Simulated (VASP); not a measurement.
# Co3W (Pm-3m) in VASP: single point with r2SCAN

Aim: the single point of Co3W with r2SCAN.

Program: VASP 6.6.1. These are calculated values, not measurements. Logs are shortened: lines on timing, memory, paths and dates and some standing lists are left out, and cuts for length are marked.

## Step 1: The cell of the first run

Symmetry: Pm-3m, No. 221, cubic system. Conventional cell: a = 3.565 Å, b = 3.565 Å, c = 3.565 Å, α = 90.00°, β = 90.00°, γ = 90.00°. Within 3.3 Å of Co (site symmetry 4/mmm) lie 8 Co at 2.52 Å and 4 W at 2.52 Å. Within 3.3 Å of W (site symmetry m-3m) lie 12 Co at 2.52 Å.

## Step 2: Single point, r2SCAN, collinear spin, ferrimagnetic start

Contents of POSCAR:

```
Co3W
1.0
    3.5646625004      0.0000000000      0.0000000000
    0.0000000000      3.5646625004      0.0000000000
    0.0000000000      0.0000000000      3.5646625004
Co W
3 1
Direct
    0.5000000000      0.5000000000      0.0000000000
    0.5000000000      0.0000000000      0.5000000000
    0.0000000000      0.5000000000      0.5000000000
    0.0000000000      0.0000000000      0.0000000000
```

Contents of INCAR.step1:

```
SYSTEM = Co3W
ALGO = Normal ; EDIFF = 1E-5
ENCUT = 660 ; GGA = PE
GGA_COMPAT = .False. ; ISMEAR = 0
ISPIN = 2 ; LASPH = .True.
LCHARG = .False. ; LMAXMIX = 4
LREAL = .False. ; LWAVE = .True.
MAGMOM = -0.53 -0.53 -0.53 0.2 ; NBANDS = 32
NELM = 200 ; PREC = Accurate
SIGMA = 0.1
```

Contents of INCAR.step2:

```
SYSTEM = Co3W
ALGO = Normal ; EDIFF = 1E-6
ENCUT = 660 ; GGA_COMPAT = .False.
ISIF = 2 ; ISMEAR = 0
ISPIN = 2 ; ISTART = 1
LASPH = .True. ; LCHARG = .True.
LELF = .True. ; LMAXMIX = 4
LMIXTAU = .True. ; LORBIT = 11
LREAL = .False. ; LVHAR = .True.
LWAVE = .False. ; MAGMOM = -0.53 -0.53 -0.53 0.2
METAGGA = R2SCAN ; NBANDS = 32
NELM = 200 ; PREC = Accurate
SIGMA = 0.1
```

Contents of KPOINTS:

```
k-points
0
Gamma
  12 12 12
  0 0 0
```

Potentials or basis: VASP PAW PBE potentials, release 64 (Co, W_sv).

Command:

```bash
cat potpaw_PBE.64/Co/POTCAR potpaw_PBE.64/W_sv/POTCAR > POTCAR
cp INCAR.step1 INCAR
mpirun -np 1 vasp_std > vasp.out
cp INCAR.step2 INCAR
mpirun -np 1 vasp_std > vasp.out
```

OUTCAR:

```text
SYSTEM = Co3W
   EDIFF = 1E-6
   ENCUT = 660
   ISIF = 2
   ISMEAR = 0
   ISPIN = 2
   ISTART = 1
   LASPH = .True.
   LORBIT = 11
   LREAL = .False.
   METAGGA = R2SCAN
   NELM = 200
   PREC = Accurate

 ion  position               nearest neighbor table
   1  0.500  0.500  0.000-   2 2.52   3 2.52   4 2.52   2 2.52   3 2.52   2 2.52   4 2.52   2 2.52
                             3 2.52   4 2.52   3 2.52   4 2.52
   2  0.500  0.000  0.500-   1 2.52   3 2.52   4 2.52   1 2.52   4 2.52   1 2.52   3 2.52   1 2.52
                             3 2.52   4 2.52   4 2.52   3 2.52
   3  0.000  0.500  0.500-   1 2.52   2 2.52   4 2.52   1 2.52   4 2.52   2 2.52   4 2.52   4 2.52
                             1 2.52   2 2.52   1 2.52   2 2.52
   4  0.000  0.000  0.000-   1 2.52   2 2.52   3 2.52   2 2.52   3 2.52   1 2.52   3 2.52   3 2.52
                             1 2.52   2 2.52   2 2.52   1 2.52

  LATTYP: Found a simple cubic cell.
 ALAT       =     3.5646625004

  Lattice vectors:

 A1 = (   3.5646625004,   0.0000000000,   0.0000000000)
 A2 = (   0.0000000000,   3.5646625004,   0.0000000000)
 A3 = (   0.0000000000,   0.0000000000,   3.5646625004)

Analysis of symmetry for initial positions (statically):
=====================================================================
 Subroutine PRICEL returns:
 Original cell was already a primitive cell.

 Routine SETGRP: Setting up the symmetry group for a
 simple cubic supercell.

 Subroutine GETGRP returns: Found 48 space group operations
 (whereof 48 operations were pure point group operations)
 out of a pool of 48 trial point group operations.

The static configuration has the point symmetry O_h .

Analysis of symmetry for dynamics (positions and initial velocities):
=====================================================================
 Subroutine PRICEL returns:
 Original cell was already a primitive cell.

 Routine SETGRP: Setting up the symmetry group for a
 simple cubic supercell.

 Subroutine GETGRP returns: Found 48 space group operations
 (whereof 48 operations were pure point group operations)
 out of a pool of 48 trial point group operations.

The dynamic configuration has the point symmetry O_h .

Analysis of structural, dynamic, and magnetic symmetry:
=====================================================================
 Subroutine PRICEL returns:
 Original cell was already a primitive cell.

 Routine SETGRP: Setting up the symmetry group for a
 simple cubic supercell.

 Subroutine GETGRP returns: Found 48 space group operations
 (whereof 48 operations were pure point group operations)
 out of a pool of 48 trial point group operations.

The overall configuration has the point symmetry O_h .

 Subroutine INISYM returns: Found 48 space group operations
[... 127 lines left out ...]
   LHFCALC =     F    Hartree Fock is set to
   AEXX    =    0.0000 exact exchange contribution
   IVDW    =     0    specifies the selected vdW correction
   LEPSILON=     F    determine dielectric tensor
   LRPA    =     F    only Hartree local field effects (RPA)
 spin polarized calculation
 Gauss-broadening in eV      SIGMA  =   0.10
  energy-cutoff  :      660.00
  volume of cell :       45.30
 maximum number of plane-waves:      1777
 NGX is ok and might be reduce to    30
   NGX = 15   NGY = 15   NGZ = 15

 number of electron      40.9999983 magnetization      -1.0147742

 Free energy of the ion-electron system (eV)
  ---------------------------------------------------
  ext. energy  EPLUGINS =         0.00000000
  ---------------------------------------------------
  free energy    TOTEN  =       -90.48647826 eV

  energy without entropy =      -90.48018701  energy(sigma->0) =      -90.48333263

 E-fermi :  11.5949     XC(G=0): -15.1892

 val. band max:       11.5924381932   @ k =   0.5000   0.5000   0.5000
 cond. band min:      11.6095834741   @ k =   0.4167   0.0833   0.0000
 fundamental gap:      0.0171452808
 Fermi energy:        11.5948588436

 spin component 1

 k-point     1 :       0.0000    0.0000    0.0000
  band No.  band energies     occupation
      1     -65.0768      1.00000
      2     -28.6297      1.00000
      3     -28.6297      1.00000
      4     -28.6297      1.00000
      5       1.3133      1.00000
      6       5.2151      1.00000
[... 829 lines left out ...]
     31      24.5242      0.00000
     32      24.6020      0.00000

 [... further k-points ...]

 spin component 2

 k-point     1 :       0.0000    0.0000    0.0000
  band No.  band energies     occupation
      1     -64.9555      1.00000
      2     -28.4682      1.00000
      3     -28.4682      1.00000
      4     -28.4682      1.00000
      5       1.5594      1.00000
      6       5.1874      1.00000
[... 829 lines left out ...]
     31      24.4542      0.00000
     32      24.5493      0.00000

 [... further k-points ...]
[... 5 lines left out ...]
  --------------------------------------------------------------------------------------
  -------------------------------------------------------------------------------------
  Total        0.1474158      0.1474158      0.1474158     -0.0000000     -0.0000000      0.0000000
  in kB        5.2143415      5.2143415      5.2143415     -0.0000000     -0.0000000      0.0000000
  external PRESSURE =       5.2143415 kB  Pullay stress =       0.0000000 kB

 VOLUME and BASIS-vectors are now :
 -----------------------------------------------------------------------------
  energy-cutoff  :      660.00
  volume of cell :       45.30
      direct lattice vectors                 reciprocal lattice vectors
     3.564662500  0.000000000  0.000000000     0.280531467  0.000000000  0.000000000
     0.000000000  3.564662500  0.000000000     0.000000000  0.280531467  0.000000000
     0.000000000  0.000000000  3.564662500     0.000000000  0.000000000  0.280531467

 POSITION                                       TOTAL-FORCE (eV/Angst)
 -----------------------------------------------------------------------------------
      1.78233      1.78233      0.00000         0.000000      0.000000      0.000000
      1.78233      0.00000      1.78233         0.000000      0.000000      0.000000
      0.00000      1.78233      1.78233         0.000000      0.000000      0.000000
      0.00000      0.00000      0.00000         0.000000      0.000000      0.000000
 -----------------------------------------------------------------------------------
    total drift:                                0.000000      0.000000     -0.000000

  FREE ENERGIE OF THE ION-ELECTRON SYSTEM (eV)
  ---------------------------------------------------
  free  energy   TOTEN  =       -90.4864782575 eV

  energy  without entropy=      -90.4801870113  energy(sigma->0) =      -90.48333263

 total charge

# of ion       s       p       d       tot
------------------------------------------
    1        0.538   0.636   7.374   8.549
    2        0.538   0.636   7.374   8.549
    3        0.538   0.636   7.374   8.549
    4        2.440   6.349   3.255  12.044
--------------------------------------------------
tot          4.055   8.256  25.378  37.689

 magnetization (x)

# of ion       s       p       d       tot
------------------------------------------
    1        0.007   0.033  -0.498  -0.458
    2        0.007   0.033  -0.498  -0.458
    3        0.007   0.033  -0.498  -0.458
    4        0.007   0.033   0.199   0.239
--------------------------------------------------
tot          0.028   0.133  -1.295  -1.134
```

OUTCAR.step1:

```text
SYSTEM = Co3W
   EDIFF = 1E-5
   ENCUT = 660
   GGA = PE
   ISMEAR = 0
   ISPIN = 2
[... 1933 lines left out ...]
      1.78233      1.78233      0.00000         0.000000      0.000000      0.000000
      1.78233      0.00000      1.78233         0.000000      0.000000      0.000000
      0.00000      1.78233      1.78233         0.000000      0.000000      0.000000
      0.00000      0.00000      0.00000         0.000000      0.000000      0.000000
 -----------------------------------------------------------------------------------
    total drift:                                0.000000      0.000000     -0.000000

  FREE ENERGIE OF THE ION-ELECTRON SYSTEM (eV)
  ---------------------------------------------------
  free  energy   TOTEN  =       -34.2509590334 eV

  energy  without entropy=      -34.2385553493  energy(sigma->0) =      -34.24475719
```

Run time: 21 min. Hardware: 1 thread of Intel Xeon Platinum 8375C at 2.90GHz (Ice Lake), shared host; peak memory 0.38 GiB.

Results:

```
Free energy                                           : -90.4865 eV
Pressure                                              : 0.5 GPa
Band gap on the k mesh                                : zero (filled and empty bands overlap)
Net moment                                            : -1.01 μB per cell
Site moments                                          : Co -0.46; W +0.24 μB
Valence electrons inside the program's atomic spheres : Co 8.55; W 12.04
```

Caveat: the PAW data sets were made with another functional, which shifts forces and pressure a little; spin-orbit coupling is left out, which moves the levels of the heavy elements.
